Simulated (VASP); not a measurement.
# TiRh (Pm-3m) in VASP: a series of runs

Runs on TiRh. Level: PBEsol. Tasks: single point, relaxation of cell and atoms.

All numbers are computed with VASP 6.6.1; they aren't measurements. Logs are shortened: lines on timing, memory, paths and dates and some standing lists are left out, and cuts for length are marked.

## Step 1: The cell of the first run

Symmetry: Pm-3m, No. 221, cubic system. Conventional cell: a = 3.071 Å, b = 3.071 Å, c = 3.071 Å, α = 90.00°, β = 90.00°, γ = 90.00°. Within 3.5 Å of Ti (site symmetry m-3m) lie 8 Rh at 2.66 Å and 6 Ti at 3.07 Å. Rh (site symmetry m-3m) has 8 Ti at 2.66 Å and 6 Rh at 3.07 Å within 3.5 Å.

## Step 2: Single point, PBEsol

File INCAR:

```
ALGO     = Normal         # electronic algorithm
EDIFF    = 1E-6           # SCF threshold, eV
ENCUT    = 520            # plane-wave cutoff, eV
GGA      = PS             # functional
ISIF     = 2              # what is computed and relaxed
ISMEAR   = -1             # smearing method
LASPH    = T              # aspherical terms in the spheres
LCHARG   = F              # write CHGCAR
LREAL    = F              # projectors in reciprocal space
LWAVE    = F              # write WAVECAR
NBANDS   = 20             # bands
NELM     = 60             # most SCF steps
PREC     = Accurate       # precision mode
SIGMA    = 0.08           # smearing width, eV
```

File KPOINTS:

```
k-points
0
Gamma
  16 16 16
```

File POSCAR:

```
TiRh
1.0
    3.0714627147      0.0000000000      0.0000000000
    0.0000000000      3.0714627147      0.0000000000
    0.0000000000      0.0000000000      3.0714627147
Ti Rh
1 1
Direct
    0.5000000000      0.5000000000      0.5000000000
    0.0000000000      0.0000000000      0.0000000000
```

Potentials or basis: VASP PAW PBE potentials, release 64 (Ti_sv, Rh_pv).

Command:

```console
$ cat potpaw_PBE.64/Ti_sv/POTCAR potpaw_PBE.64/Rh_pv/POTCAR > POTCAR
$ mpirun -np 1 vasp_std > vasp.out
```

OUTCAR:

```text
EDIFF = 1E-6
   ENCUT = 520
   GGA = PS
   ISIF = 2
   ISMEAR = -1
   LASPH = T
   LREAL = F
   NELM = 60
   PREC = Accurate

 ion  position               nearest neighbor table
   1  0.500  0.500  0.500-   2 2.66   2 2.66   2 2.66   2 2.66   2 2.66   2 2.66   2 2.66   2 2.66

   2  0.000  0.000  0.000-   1 2.66   1 2.66   1 2.66   1 2.66   1 2.66   1 2.66   1 2.66   1 2.66

  LATTYP: Found a simple cubic cell.
 ALAT       =     3.0714627147

  Lattice vectors:

 A1 = (   3.0714627147,   0.0000000000,   0.0000000000)
 A2 = (   0.0000000000,   3.0714627147,   0.0000000000)
 A3 = (   0.0000000000,   0.0000000000,   3.0714627147)

Analysis of symmetry for initial positions (statically):
=====================================================================
 Subroutine PRICEL returns:
 Original cell was already a primitive cell.

 Routine SETGRP: Setting up the symmetry group for a
 simple cubic supercell.

 Subroutine GETGRP returns: Found 48 space group operations
 (whereof 48 operations were pure point group operations)
 out of a pool of 48 trial point group operations.

The static configuration has the point symmetry O_h .

Analysis of symmetry for dynamics (positions and initial velocities):
=====================================================================
 Subroutine PRICEL returns:
 Original cell was already a primitive cell.

 Routine SETGRP: Setting up the symmetry group for a
 simple cubic supercell.

 Subroutine GETGRP returns: Found 48 space group operations
 (whereof 48 operations were pure point group operations)
 out of a pool of 48 trial point group operations.

The dynamic configuration has the point symmetry O_h .

 Subroutine INISYM returns: Found 48 space group operations
 (whereof 48 operations are pure point group operations),
 and found     1 'primitive' translations

----------------------------------------------------------------------------------------

                                     Primitive cell

  volume of cell :      28.9758

  direct lattice vectors                    reciprocal lattice vectors
     3.071462715  0.000000000  0.000000000     0.325577776  0.000000000  0.000000000
     0.000000000  3.071462715  0.000000000     0.000000000  0.325577776  0.000000000
     0.000000000  0.000000000  3.071462715     0.000000000  0.000000000  0.325577776

  length of vectors
     3.071462715  3.071462715  3.071462715     0.325577776  0.325577776  0.325577776

  position of ions in fractional coordinates (direct lattice)
     0.500000000  0.500000000  0.500000000
     0.000000000  0.000000000  0.000000000

  ion indices of the primitive-cell ions
   primitive index   ion index
                 1           1
                 2           2

----------------------------------------------------------------------------------------

 KPOINTS: k-points

Automatic generation of k-mesh.
 Grid dimensions read from file:
 generate k-points for:   16   16   16

 Generating k-lattice:

  Cartesian coordinates                     Fractional coordinates (reciprocal lattice)
     0.020348611  0.000000000  0.000000000     0.062500000  0.000000000  0.000000000
     0.000000000  0.020348611  0.000000000     0.000000000  0.062500000  0.000000000
     0.000000000  0.000000000  0.020348611     0.000000000  0.000000000  0.062500000

  Length of vectors
     0.020348611  0.020348611  0.020348611

  Shift w.r.t. Gamma in fractional coordinates (k-lattice)
     0.000000000  0.000000000  0.000000000

 Subroutine IBZKPT returns following result:
 ===========================================

 Found    165 irreducible k-points:

 Following reciprocal coordinates:
            Coordinates               Weight
  0.000000  0.000000  0.000000      1.000000
  0.062500  0.000000  0.000000      6.000000
  0.125000  0.000000  0.000000      6.000000
  0.187500  0.000000  0.000000      6.000000
  0.250000  0.000000  0.000000      6.000000
  0.312500  0.000000  0.000000      6.000000
[... 16 lines left out ...]
  0.437500  0.125000  0.000000     24.000000
  0.500000  0.125000  0.000000     12.000000
 [... further k-points ...]
   k-points           NKPTS =    165   k-points in BZ     NKDIM =    165   number of bands    NBANDS=     20
   number of dos      NEDOS =    301   number of ions     NIONS =      2
   total plane-waves  NPLWV =  13824
   dimension x,y,z NGX =    24 NGY =   24 NGZ =   24
   dimension x,y,z NGXF=    48 NGYF=   48 NGZF=   48
   ions per type =               1   1
   NGX,Y,Z   is equivalent  to a cutoff of  12.99, 12.99, 12.99 a.u.
   NGXF,Y,Z  is equivalent  to a cutoff of  25.98, 25.98, 25.98 a.u.
 SYSTEM =  unknown system
   PREC   = accura    normal or accurate (medium, high low for compatibility)
   ISTART =      0    job   : 0-new  1-cont  2-samecut
   ICHARG =      2    charge: 1-file 2-atom 10-const
   ISPIN  =      1    spin polarized calculation?
   LNONCOLLINEAR =      F non collinear calculations
   LSORBIT =      F    spin-orbit coupling
   LASPH  =      T    aspherical Exc in radial PAW
   ENCUT  =  520.0 eV  38.22 Ry    6.18 a.u.   5.71  5.71  5.71*2*pi/ulx,y,z
   NELM   =     60;   NELMIN=  2; NELMDL= -5     # of ELM steps
   EDIFF  = 0.1E-05   stopping-criterion for ELM
   LREAL  =      F    real-space projection
   EDIFFG = 0.1E-04   stopping-criterion for IOM
   NSW    =      0    number of steps for IOM
   IBRION =     -1    ionic relax: 0-MD 1-quasi-New 2-CG
   NFREE  =      0    steps in history (QN), initial steepest desc. (CG)
   ISIF   =      2    stress and relaxation
   ISYM   =      2    0-nonsym 1-usesym 2-fastsym
   POTIM  = 0.5000    time-step for ionic-motion
   TEBEG  =    0.0;   TEEND  =   0.0 temperature during run
   PSTRESS=    0.0 pullay stress
   NELECT =      27.0000    total number of electrons
   NUPDOWN=      -1.0000    fix difference up-down
   EMIN   =  10.00;   EMAX   =-10.00  energy-range for DOS
   EFERMI =   0.00;   METHOD = LEGACY
   ISMEAR =    -1;   SIGMA  =   0.08  broadening in eV -4-tet -1-fermi 0-gaus
   EFERMI_NEDOS =   21; number of points for ismear=-14 and -15
   IALGO  =     38    algorithm
   IMIX   =      4    mixing-type and parameters
     AMIX     =   0.40;   BMIX     =  1.00
     AMIX_MAG =   1.60;   BMIX_MAG =  1.00
  volume/ion in A,a.u.               =      14.49        97.77
  Fermi-wavevector in a.u.,A,eV,Ry     =   1.599009  3.021688 34.787770  2.556829
  Thomas-Fermi vector in A             =   2.696369
   LORBIT       =      0    0 simple, 1 ext, 2 COOP (PROOUT), +10 PAW based schemes
   GGA     = PS    functional components
   LHFCALC =     F    Hartree Fock is set to
   AEXX    =    0.0000 exact exchange contribution
   IVDW    =     0    specifies the selected vdW correction
   LEPSILON=     F    determine dielectric tensor
   LRPA    =     F    only Hartree local field effects (RPA)
 non-spin polarized calculation
  energy-cutoff  :      520.00
  volume of cell :       28.98
 maximum number of plane-waves:       804
 NGX is ok and might be reduce to    24
   NGX = 11   NGY = 11   NGZ = 11

 number of electron      27.0000016 magnetization

 Free energy of the ion-electron system (eV)
  ---------------------------------------------------
  ext. energy  EPLUGINS =         0.00000000
  ---------------------------------------------------
  free energy    TOTEN  =       -17.94999364 eV

  energy without entropy =      -17.89165622  energy(sigma->0) =      -17.92082493

 E-fermi :  11.1709     XC(G=0): -13.2104

 val. band max:       11.1563745118   @ k =   0.5000   0.5000   0.1250
 cond. band min:      11.1726668857   @ k =   0.5000   0.1875   0.1250
 fundamental gap:      0.0162923738
 Fermi energy:        11.1709157045

 k-point     1 :       0.0000    0.0000    0.0000
  band No.  band energies     occupation
      1     -46.1443      2.00000
      2     -35.6752      2.00000
      3     -35.6752      2.00000
      4     -35.6752      2.00000
      5     -22.3691      2.00000
      6     -22.3691      2.00000
[... 12 lines left out ...]
     19      19.9133      0.00000
     20      19.9133      0.00000

 k-point     2 :       0.0625    0.0000    0.0000
  band No.  band energies     occupation
      1     -46.1436      2.00000
      2     -35.6786      2.00000
      3     -35.6747      2.00000
      4     -35.6747      2.00000
      5     -22.3786      2.00000
      6     -22.3690      2.00000
[... 12 lines left out ...]
     19      19.5907      0.00000
     20      20.1378      0.00000

 k-point     3 :       0.1250    0.0000    0.0000
  band No.  band energies     occupation
      1     -46.1417      2.00000
      2     -35.6883      2.00000
      3     -35.6735      2.00000
      4     -35.6735      2.00000
      5     -22.4054      2.00000
      6     -22.3685      2.00000
[... 12 lines left out ...]
     19      18.7656      0.00000
     20      20.7554      0.00000

 k-point     4 :       0.1875    0.0000    0.0000
  band No.  band energies     occupation
      1     -46.1388      2.00000
      2     -35.7028      2.00000
      3     -35.6716      2.00000
      4     -35.6716      2.00000
      5     -22.4453      2.00000
      6     -22.3677      2.00000
[... 12 lines left out ...]
     19      17.6954      0.00000
     20      21.6553      0.00000

 k-point     5 :       0.2500    0.0000    0.0000
  band No.  band energies     occupation
      1     -46.1354      2.00000
      2     -35.7199      2.00000
      3     -35.6694      2.00000
      4     -35.6694      2.00000
      5     -22.4920      2.00000
      6     -22.3668      2.00000
[... 12 lines left out ...]
     19      16.5840      0.00000
     20      22.7419      0.00000
[... 353 lines left out ...]
      6     -22.3963      2.00000
[... 12 lines left out ...]
     19      15.9820      0.00000
     20      22.2961      0.00000

 k-point    22 :       0.3750    0.1250    0.0000
  band No.  band energies     occupation
      1     -46.1255      2.00000
      2     -35.7518      2.00000
      3     -35.6806      2.00000
      4     -35.6639      2.00000
      5     -22.5706      2.00000
      6     -22.3945      2.00000
[... 12 lines left out ...]
     19      15.0971      0.00000
     20      23.2302      0.00000

 k-point    23 :       0.4375    0.1250    0.0000
  band No.  band energies     occupation
      1     -46.1234      2.00000
      2     -35.7617      2.00000
      3     -35.6796      2.00000
      4     -35.6627      2.00000
      5     -22.5957      2.00000
      6     -22.3934      2.00000
[... 12 lines left out ...]
     19      14.5539      0.00000
     20      24.0835      0.00000

 k-point    24 :       0.5000    0.1250    0.0000
  band No.  band energies     occupation
      1     -46.1227      2.00000
      2     -35.7651      2.00000
      3     -35.6793      2.00000
      4     -35.6623      2.00000
      5     -22.6045      2.00000
      6     -22.3930      2.00000
[... 12 lines left out ...]
     19      14.3822      0.00000
     20      24.6359      0.00000

 [... further k-points ...]

------------------------ aborting loop because EDIFF is reached ----------------------------------------

  FORCE on cell =-STRESS in cart. coord.  units (eV):
  Direction    XX          YY          ZZ          XY          YZ          ZX
  --------------------------------------------------------------------------------------
  -------------------------------------------------------------------------------------
  Total       -0.0166234     -0.0166234     -0.0166234      0.0000000      0.0000000      0.0000000
  in kB       -0.9191656     -0.9191656     -0.9191656      0.0000000      0.0000000      0.0000000
  external PRESSURE =      -0.9191656 kB  Pullay stress =       0.0000000 kB

 VOLUME and BASIS-vectors are now :
 -----------------------------------------------------------------------------
  energy-cutoff  :      520.00
  volume of cell :       28.98
      direct lattice vectors                 reciprocal lattice vectors
     3.071462715  0.000000000  0.000000000     0.325577776  0.000000000  0.000000000
     0.000000000  3.071462715  0.000000000     0.000000000  0.325577776  0.000000000
     0.000000000  0.000000000  3.071462715     0.000000000  0.000000000  0.325577776

 POSITION                                       TOTAL-FORCE (eV/Angst)
 -----------------------------------------------------------------------------------
      1.53573      1.53573      1.53573         0.000000      0.000000      0.000000
      0.00000      0.00000      0.00000         0.000000      0.000000      0.000000
 -----------------------------------------------------------------------------------
    total drift:                                0.000000      0.000000     -0.000000

  FREE ENERGIE OF THE ION-ELECTRON SYSTEM (eV)
  ---------------------------------------------------
  free  energy   TOTEN  =       -17.9499936358 eV

  energy  without entropy=      -17.8916562152  energy(sigma->0) =      -17.92082493
```

It took 70 s on 1 thread of Intel Xeon 8259CL, shared host; peak memory 0.22 GiB.

Results:

- Free energy: -17.9500 eV
- Pressure: -0.1 GPa
- Band gap on the k mesh: zero (an odd number of electrons rules out a gap without spin polarisation)

Levels at points of the mesh, in eV from the Fermi level:
| k point | band 11 | band 12 | band 13 | band 14 | band 15 | band 16 |
| --- | --- | --- | --- | --- | --- | --- |
| (0.00, 0.00, 0.00) | -2.47 | -2.47 | -2.47 | 0.80 | 0.80 | 2.57 |
| (0.50, 0.00, 0.00) | -2.77 | -2.77 | -1.78 | -1.24 | 0.27 | 0.27 |
| (0.50, 0.50, 0.00) | -3.83 | -0.88 | -0.06 | 0.70 | 0.70 | 1.22 |
| (0.50, 0.50, 0.50) | -1.92 | -1.92 | -1.92 | -0.81 | -0.81 | 2.52 |

Caveat: the PAW data sets were made with another functional, which shifts forces and pressure a little.

## Step 3: Relaxation of cell and atoms, PBEsol

This run uses another cell than the first one, of 15.12 Å³/atom.

File INCAR:

```
SYSTEM = TiRh
PREC = Accurate
ENCUT = 600
EDIFF = 1E-7
ISMEAR = -1
SIGMA = 0.08
LREAL = .FALSE.
LASPH = .TRUE.
NELM = 100
ALGO = Normal
ISIF = 3
LWAVE = .FALSE.
LCHARG = .FALSE.
GGA = PS
IBRION = 2
NSW = 100
EDIFFG = -0.002
```

File KPOINTS:

```
Automatic mesh
0
G
  16 16 16
  0 0 0
```

File POSCAR:

```
TiRh
1.0
    3.1152020000      0.0000000000      0.0000000000
    0.0000000000      3.1152020000      0.0000000000
    0.0000000000      0.0000000000      3.1152020000
Ti Rh
1 1
Direct
    0.5000000000      0.5000000000      0.5000000000
    0.0000000000      0.0000000000      0.0000000000
```

Potentials or basis: VASP PAW PBE potentials, release 64 (Ti_sv, Rh_pv).

Command:

```console
$ cat potpaw_PBE.64/Ti_sv/POTCAR potpaw_PBE.64/Rh_pv/POTCAR > POTCAR
$ mpirun -np 1 vasp_std > vasp.out
```

It took 7.7 min on 1 thread of Intel Xeon 8259CL, shared host; peak memory 0.26 GiB.

It converged, with:

```
Free energy                           : -17.9514 eV
Relaxed volume                        : 14.48 Å³/atom
Relaxed cell                          : a = 3.071 Å, b = 3.071 Å, c = 3.071 Å, α = 90.00°, β = 90.00°, γ = 90.00°
Space group after relaxing (to 0.1 Å) : Pm-3m (No. 221)
Energy gained by relaxing             : 16.6 meV/atom
Ionic steps                           : 4
Pressure after relaxing               : 0.0 GPa
Band gap on the k mesh                : zero (an odd number of electrons rules out a gap without spin polarisation)
```

Step by step:
| step | energy change (eV) | largest force (eV/Å) | pressure (GPa) | volume (Å³) |
| --- | --- | --- | --- | --- |
| 1 | 0.0000 | 0.0000 | -8.06 | 30.23 |
| 2 | 0.0613 | 0.0000 | 16.65 | 27.02 |
| 3 | -0.0333 | 0.0000 | -0.17 | 28.99 |
| 4 | -0.0333 | 0.0000 | 0.00 | 28.96 |

Final structure:
```yaml
crystal:
  lattice:
    - [3.07092, 0.00000, 0.00000]
    - [0.00000, 3.07092, 0.00000]
    - [0.00000, 0.00000, 3.07092]
  atoms:
    - { symbol: Ti, position: [0.50000, 0.50000, 0.50000] }
    - { symbol: Rh, position: [0.00000, 0.00000, 0.00000] }
```

Levels at points of the mesh, in eV from the Fermi level:
| k point | band 9 | band 10 | band 11 | band 12 | band 13 | band 14 | band 15 | band 16 | band 17 |
| --- | --- | --- | --- | --- | --- | --- | --- | --- | --- |
| (0.00, 0.00, 0.00) | -5.47 | -5.47 | -2.47 | -2.47 | -2.47 | 0.80 | 0.80 | 2.57 | 2.57 |
| (0.50, 0.00, 0.00) | -4.16 | -3.68 | -2.77 | -2.77 | -1.78 | -1.24 | 0.27 | 0.27 | 0.55 |
| (0.50, 0.50, 0.00) | -5.33 | -3.83 | -3.83 | -0.88 | -0.06 | 0.70 | 0.70 | 1.22 | 2.44 |
| (0.50, 0.50, 0.50) | -4.21 | -4.21 | -1.92 | -1.92 | -1.92 | -0.81 | -0.81 | 2.52 | 2.52 |

Caveat: the PAW data sets were made with another functional, which shifts forces and pressure a little.
